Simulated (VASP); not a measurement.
# NbRh (P4/mmm) in VASP: notebook

The runs below take NbRh through single point, relaxation of the atoms, with r2SCAN.

All numbers are computed with VASP 6.6.1; they aren't measurements. Logs are shortened: lines on timing, memory, paths and dates and some standing lists are left out, and cuts for length are marked.

## (1) The cell of the first run

It takes space group P4/mmm (No. 123, tetragonal). The conventional cell has a = 2.867 Å, b = 2.867 Å, c = 3.881 Å, α = 90.00°, β = 90.00°, γ = 90.00°. Nb (site symmetry 4/mmm) has 8 Rh at 2.81 Å and 4 Nb at 2.87 Å within 3.7 Å. Rh (site symmetry 4/mmm) has 8 Nb at 2.81 Å and 4 Rh at 2.87 Å within 3.7 Å.

## (2) Single point, r2SCAN

File POSCAR:

```
NbRh
1.0
    2.8670090400      0.0000000000      0.0000000000
    0.0000000000      2.8670090400      0.0000000000
    0.0000000000      0.0000000000      3.8806166500
Nb Rh
1 1
Direct
    0.0000000000      0.0000000000      0.0000000000
    0.5000000000      0.5000000000      0.5000000000
```

File INCAR.step1:

```
SYSTEM = NbRh
PREC = Accurate
ENCUT = 520
ISMEAR = -1
SIGMA = 0.1
LREAL = .FALSE.
LASPH = .TRUE.
NELM = 60
NBANDS = 21
GGA = PE
ALGO = Normal
EDIFF = 1E-4
LWAVE = .TRUE.
LCHARG = .FALSE.
```

File INCAR.step2:

```
SYSTEM = NbRh
PREC = Accurate
ENCUT = 520
EDIFF = 1E-6
ISMEAR = -1
SIGMA = 0.1
LREAL = .FALSE.
LASPH = .TRUE.
NELM = 60
ALGO = Normal
ISIF = 2
LWAVE = .FALSE.
LCHARG = .TRUE.
METAGGA = R2SCAN
LMIXTAU = .TRUE.
LELF = .TRUE.
LVHAR = .TRUE.
NBANDS = 21
ISTART = 1
```

File KPOINTS:

```
regular mesh
0
G
  12 12 9
  0 0 0
```

Potentials or basis: VASP PAW PBE potentials, release 64 (Nb_sv, Rh_pv).

Run with:

```sh
$ cat potpaw_PBE.64/Nb_sv/POTCAR potpaw_PBE.64/Rh_pv/POTCAR > POTCAR
$ cp INCAR.step1 INCAR
$ mpirun -np 1 vasp_std > vasp.out
$ cp INCAR.step2 INCAR
$ mpirun -np 1 vasp_std > vasp.out
```

OUTCAR:

```text
SYSTEM = NbRh
   PREC = Accurate
   ENCUT = 520
   EDIFF = 1E-6
   ISMEAR = -1
   LREAL = .FALSE.
   LASPH = .TRUE.
   NELM = 60
   ISIF = 2
   METAGGA = R2SCAN
   ISTART = 1

 ion  position               nearest neighbor table
   1  0.000  0.000  0.000-   2 2.81   2 2.81   2 2.81   2 2.81   2 2.81   2 2.81   2 2.81   2 2.81

   2  0.500  0.500  0.500-   1 2.81   1 2.81   1 2.81   1 2.81   1 2.81   1 2.81   1 2.81   1 2.81

  LATTYP: Found a simple tetragonal cell.
 ALAT       =     2.8670090400
 C/A-ratio  =     1.3535418256

  Lattice vectors:

 A1 = (   2.8670090400,   0.0000000000,   0.0000000000)
 A2 = (   0.0000000000,   2.8670090400,   0.0000000000)
 A3 = (   0.0000000000,   0.0000000000,   3.8806166500)

Analysis of symmetry for initial positions (statically):
=====================================================================
 Subroutine PRICEL returns:
 Original cell was already a primitive cell.

 Routine SETGRP: Setting up the symmetry group for a
 simple tetragonal supercell.

 Subroutine GETGRP returns: Found 16 space group operations
 (whereof 16 operations were pure point group operations)
 out of a pool of 16 trial point group operations.

The static configuration has the point symmetry D_4h.

Analysis of symmetry for dynamics (positions and initial velocities):
=====================================================================
 Subroutine PRICEL returns:
 Original cell was already a primitive cell.

 Routine SETGRP: Setting up the symmetry group for a
 simple tetragonal supercell.

 Subroutine GETGRP returns: Found 16 space group operations
 (whereof 16 operations were pure point group operations)
 out of a pool of 16 trial point group operations.

The dynamic configuration has the point symmetry D_4h.

 Subroutine INISYM returns: Found 16 space group operations
 (whereof 16 operations are pure point group operations),
 and found     1 'primitive' translations

----------------------------------------------------------------------------------------

                                     Primitive cell
[... 80 lines left out ...]
   NGXF,Y,Z  is equivalent  to a cutoff of  27.83, 27.83, 25.70 a.u.
 SYSTEM =  NbRh
   PREC   = accura    normal or accurate (medium, high low for compatibility)
   ISTART =      1    job   : 0-new  1-cont  2-samecut
   ICHARG =      0    charge: 1-file 2-atom 10-const
   ISPIN  =      1    spin polarized calculation?
   LNONCOLLINEAR =      F non collinear calculations
   LSORBIT =      F    spin-orbit coupling
   LASPH  =      T    aspherical Exc in radial PAW
   ENCUT  =  520.0 eV  38.22 Ry    6.18 a.u.   5.33  5.33  7.22*2*pi/ulx,y,z
   NELM   =     60;   NELMIN=  2; NELMDL=  0     # of ELM steps
   EDIFF  = 0.1E-05   stopping-criterion for ELM
   LREAL  =      F    real-space projection
   EDIFFG = 0.1E-04   stopping-criterion for IOM
   NSW    =      0    number of steps for IOM
   IBRION =     -1    ionic relax: 0-MD 1-quasi-New 2-CG
   NFREE  =      0    steps in history (QN), initial steepest desc. (CG)
   ISIF   =      2    stress and relaxation
   ISYM   =      2    0-nonsym 1-usesym 2-fastsym
   POTIM  = 0.5000    time-step for ionic-motion
   TEBEG  =    0.0;   TEEND  =   0.0 temperature during run
   PSTRESS=    0.0 pullay stress
   NELECT =      28.0000    total number of electrons
   NUPDOWN=      -1.0000    fix difference up-down
   EMIN   =  10.00;   EMAX   =-10.00  energy-range for DOS
   EFERMI =   0.00;   METHOD = LEGACY
   ISMEAR =    -1;   SIGMA  =   0.10  broadening in eV -4-tet -1-fermi 0-gaus
   EFERMI_NEDOS =   21; number of points for ismear=-14 and -15
   IALGO  =     38    algorithm
   IMIX   =      4    mixing-type and parameters
     AMIX     =   0.40;   BMIX     =  1.00
     AMIX_MAG =   1.60;   BMIX_MAG =  1.00
  volume/ion in A,a.u.               =      15.95       107.63
  Fermi-wavevector in a.u.,A,eV,Ry     =   1.567501  2.962148 33.430332  2.457060
  Thomas-Fermi vector in A             =   2.669672
   LORBIT       =      0    0 simple, 1 ext, 2 COOP (PROOUT), +10 PAW based schemes
   METAGGA = R2SCAN    functional components
   LHFCALC =     F    Hartree Fock is set to
   AEXX    =    0.0000 exact exchange contribution
   IVDW    =     0    specifies the selected vdW correction
   LEPSILON=     F    determine dielectric tensor
   LRPA    =     F    only Hartree local field effects (RPA)
 non-spin polarized calculation
  energy-cutoff  :      520.00
  volume of cell :       31.90
 maximum number of plane-waves:       876
 NGX is ok and might be reduce to    24
   NGX = 11   NGY = 11   NGZ = 15

 number of electron      28.0000005 magnetization

 Free energy of the ion-electron system (eV)
  ---------------------------------------------------
  ext. energy  EPLUGINS =         0.00000000
  ---------------------------------------------------
  free energy    TOTEN  =       -49.91123454 eV

  energy without entropy =      -49.85775688  energy(sigma->0) =      -49.88449571

 E-fermi :  11.5032     XC(G=0): -14.3063

 val. band max:       11.4873793877   @ k =   0.4167   0.0833   0.3333
 cond. band min:      11.5434914224   @ k =   0.3333   0.1667   0.1111
 fundamental gap:      0.0561120347
 Fermi energy:        11.5031798900

 k-point     1 :       0.0000    0.0000    0.0000
  band No.  band energies     occupation
      1     -45.3215      2.00000
      2     -36.3670      2.00000
      3     -36.1566      2.00000
      4     -36.1566      2.00000
      5     -20.6651      2.00000
      6     -20.1339      2.00000
[... 565 lines left out ...]
     20      23.8482      0.00000
     21      24.1776      0.00000

 [... further k-points ...]

------------------------ aborting loop because EDIFF is reached ----------------------------------------

  FORCE on cell =-STRESS in cart. coord.  units (eV):
  Direction    XX          YY          ZZ          XY          YZ          ZX
  --------------------------------------------------------------------------------------
  -------------------------------------------------------------------------------------
  Total       -0.7913309     -0.7913309     -0.9552668      0.0000000     -0.0000000      0.0000000
  in kB      -39.7475022    -39.7475022    -47.9817833      0.0000000     -0.0000000      0.0000000
  external PRESSURE =     -42.4922626 kB  Pullay stress =       0.0000000 kB

 VOLUME and BASIS-vectors are now :
 -----------------------------------------------------------------------------
  energy-cutoff  :      520.00
  volume of cell :       31.90
      direct lattice vectors                 reciprocal lattice vectors
     2.867009040  0.000000000  0.000000000     0.348795552  0.000000000  0.000000000
     0.000000000  2.867009040  0.000000000     0.000000000  0.348795552  0.000000000
     0.000000000  0.000000000  3.880616650     0.000000000  0.000000000  0.257691004

 POSITION                                       TOTAL-FORCE (eV/Angst)
 -----------------------------------------------------------------------------------
      0.00000      0.00000      0.00000         0.000000      0.000000      0.000000
      1.43350      1.43350      1.94031         0.000000      0.000000      0.000000
 -----------------------------------------------------------------------------------
    total drift:                                0.000000      0.000000     -0.000000

  FREE ENERGIE OF THE ION-ELECTRON SYSTEM (eV)
  ---------------------------------------------------
  free  energy   TOTEN  =       -49.9112345395 eV

  energy  without entropy=      -49.8577568770  energy(sigma->0) =      -49.88449571
```

OUTCAR.step1:

```text
SYSTEM = NbRh
   PREC = Accurate
   ENCUT = 520
   ISMEAR = -1
   LREAL = .FALSE.
   LASPH = .TRUE.
[... 799 lines left out ...]
      0.00000      0.00000      0.00000         0.000000      0.000000      0.000000
      1.43350      1.43350      1.94031         0.000000      0.000000      0.000000
 -----------------------------------------------------------------------------------
    total drift:                                0.000000      0.000000     -0.000000

  FREE ENERGIE OF THE ION-ELECTRON SYSTEM (eV)
  ---------------------------------------------------
  free  energy   TOTEN  =       -18.3514913087 eV

  energy  without entropy=      -18.2940373260  energy(sigma->0) =      -18.32276432
```

OSZICAR.step1:

```text
N       E                     dE             d eps       ncg     rms          rms(c)
DAV:   1     0.315096520549E+03    0.31510E+03   -0.16874E+04  5880   0.147E+03
DAV:   2    -0.778350509733E+01   -0.32288E+03   -0.31454E+03  6234   0.506E+02
DAV:   3    -0.188525053834E+02   -0.11069E+02   -0.10616E+02  8803   0.899E+01
DAV:   4    -0.193738918989E+02   -0.52139E+00   -0.51780E+00  8371   0.151E+01
DAV:   5    -0.193895715358E+02   -0.15680E-01   -0.15671E-01  8710   0.242E+00    0.102E+01
DAV:   6    -0.184373226101E+02    0.95225E+00   -0.18755E+00  8393   0.134E+01    0.316E+00
DAV:   7    -0.183641053528E+02    0.73217E-01   -0.44584E-01  9697   0.556E+00    0.161E+00
DAV:   8    -0.183492658235E+02    0.14840E-01   -0.10168E-01  7123   0.221E+00    0.102E+00
DAV:   9    -0.183515531517E+02   -0.22873E-02   -0.16212E-02  6836   0.133E+00    0.634E-02
DAV:  10    -0.183514656645E+02    0.87487E-04   -0.13299E-03  8801   0.316E-01    0.617E-02
DAV:  11    -0.183514913087E+02   -0.25644E-04   -0.68257E-05  4724   0.808E-02
   1 F= -.18351491E+02 E0= -.18322764E+02  d E =-.574540E-01
```

It took 5.1 min on 1 thread of Intel Xeon 8259CL, shared host; peak memory 0.22 GiB.

What came out:

```
Free energy            : -49.9112 eV
Pressure               : -4.2 GPa
Band gap on the k mesh : zero (bands 14 and 15 overlap by 4.72 eV)
```

Stress tensor (GPa, compression positive):
```
-3.97  0.00  0.00
 0.00 -3.97  0.00
 0.00  0.00 -4.80
```

Levels at points of the mesh, in eV from the Fermi level:
```
           k point  band 12  band 13  band 14  band 15  band 16  band 17
(0.00, 0.00, 0.00)    -2.27    -1.02    -0.73     1.17     4.11     4.11
(0.50, 0.00, 0.00)    -1.87    -1.65    -1.37    -1.35     1.42     2.60
(0.50, 0.50, 0.00)     0.60     1.40     3.37     3.37     3.57     3.57
```

Caveat: the cell stands under tension; the PAW data sets were made with another functional, which shifts forces and pressure a little.

## (3) Single point, r2SCAN

This run uses another cell than the first one, of 16.26 Å³/atom.

File POSCAR:

```
NbRh
1.0
    2.8856265100      0.0000000000      0.0000000000
    0.0000000000      2.8856265100      0.0000000000
    0.0000000000      0.0000000000      3.9058161700
Nb Rh
1 1
Direct
    0.0000000000      0.0000000000      0.0000000000
    0.5000000000      0.5000000000      0.5000000000
```

File INCAR.step1:

```
SYSTEM = NbRh
  PREC = Accurate
  ENCUT = 520
  ISMEAR = -1
  SIGMA = 0.1
  LREAL = .FALSE.
  LASPH = .TRUE.
  NELM = 80
  NBANDS = 21
  GGA = PE
  ALGO = Normal
  EDIFF = 1E-4
  LWAVE = .TRUE.
  LCHARG = .FALSE.
```

File INCAR.step2:

```
SYSTEM = NbRh
  PREC = Accurate
  ENCUT = 520
  EDIFF = 1E-6
  ISMEAR = -1
  SIGMA = 0.1
  LREAL = .FALSE.
  LASPH = .TRUE.
  NELM = 80
  ALGO = Normal
  ISIF = 2
  LWAVE = .FALSE.
  LCHARG = .TRUE.
  METAGGA = R2SCAN
  LMIXTAU = .TRUE.
  LELF = .TRUE.
  LVHAR = .TRUE.
  NBANDS = 21
  ISTART = 1
```

KPOINTS is that of step 2.

Potentials or basis: VASP PAW PBE potentials, release 64 (Nb_sv, Rh_pv).

Run with:

```sh
$ cat potpaw_PBE.64/Nb_sv/POTCAR potpaw_PBE.64/Rh_pv/POTCAR > POTCAR
$ cp INCAR.step1 INCAR
$ mpirun -np 1 vasp_std > vasp.out
$ cp INCAR.step2 INCAR
$ mpirun -np 1 vasp_std > vasp.out
```

It took 5.2 min on 1 thread of Intel Xeon 8259CL, shared host; peak memory 0.23 GiB.

The run converged. Its results:

- Free energy: -49.8869 eV
- Pressure: -8.3 GPa
- Band gap on the k mesh: zero (bands 14 and 15 overlap by 4.60 eV)

Stress tensor (GPa, compression positive):
```
-7.94  0.00  0.00
 0.00 -7.94  0.00
 0.00  0.00 -9.02
```

Levels at points of the mesh, in eV from the Fermi level:
```tsv
k point	band 12	band 13	band 14	band 15	band 16	band 17
(0.00, 0.00, 0.00)	-2.21	-0.99	-0.72	1.14	4.00	4.00
(0.50, 0.00, 0.00)	-1.82	-1.60	-1.31	-1.31	1.41	2.51
(0.50, 0.50, 0.00)	0.57	1.36	3.30	3.30	3.48	3.48
```

Caveat: the cell stands under tension; the PAW data sets were made with another functional, which shifts forces and pressure a little.

## (4) Single point, r2SCAN

This run uses another cell than the first one, of 16.57 Å³/atom.

File POSCAR:

```
NbRh
1.0
    2.9040067900      0.0000000000      0.0000000000
    0.0000000000      2.9040067900      0.0000000000
    0.0000000000      0.0000000000      3.9306946500
Nb Rh
1 1
Direct
    0.0000000000      0.0000000000      0.0000000000
    0.5000000000      0.5000000000      0.5000000000
```

File INCAR.step1:

```
PREC = Accurate
ENCUT = 520
ISMEAR = -1
SIGMA = 0.1
LREAL = F
LASPH = T
NELM = 80
NBANDS = 21
GGA = PE
ALGO = Normal
EDIFF = 1E-4
LWAVE = T
LCHARG = F
```

File INCAR.step2:

```
PREC = Accurate
ENCUT = 520
EDIFF = 1E-6
ISMEAR = -1
SIGMA = 0.1
LREAL = F
LASPH = T
NELM = 80
ALGO = Normal
ISIF = 2
LWAVE = F
LCHARG = F
METAGGA = R2SCAN
LMIXTAU = T
NBANDS = 21
ISTART = 1
```

File KPOINTS:

```
regular mesh
0
Gamma
  12 12 9
```

Run with:

```sh
$ cat potpaw_PBE.64/Nb_sv/POTCAR potpaw_PBE.64/Rh_pv/POTCAR > POTCAR
$ cp INCAR.step1 INCAR
$ mpirun -np 1 vasp_std > vasp.out
$ cp INCAR.step2 INCAR
$ mpirun -np 1 vasp_std > vasp.out
```

It took 6 min on 1 thread of Intel Xeon 8259CL, shared host; peak memory 0.22 GiB.

The run converged. Its results:

* Free energy: -49.8476 eV
* Pressure: -11.9 GPa
* Band gap on the k mesh: zero (bands 14 and 15 overlap by 4.48 eV)

Stress tensor (GPa, compression positive):
```
-11.49   0.00   0.00
  0.00 -11.49   0.00
  0.00   0.00 -12.80
```

Levels at points of the mesh, in eV from the Fermi level:
| k point | band 10 | band 11 | band 12 | band 13 | band 14 | band 15 | band 16 | band 17 | band 18 | band 19 |
| --- | --- | --- | --- | --- | --- | --- | --- | --- | --- | --- |
| (0.00, 0.00, 0.00) | -4.73 | -2.15 | -2.15 | -0.96 | -0.70 | 1.11 | 3.90 | 3.90 | 4.11 | 4.29 |
| (0.50, 0.00, 0.00) | -3.06 | -2.97 | -1.77 | -1.55 | -1.28 | -1.25 | 1.40 | 2.43 | 2.76 | 6.82 |
| (0.50, 0.50, 0.00) | -4.70 | -4.70 | 0.55 | 1.32 | 3.22 | 3.22 | 3.38 | 3.38 | 3.69 | 5.63 |

Caveat: the cell stands under tension; the PAW data sets were made with another functional, which shifts forces and pressure a little.

[end of part 1 of 2]
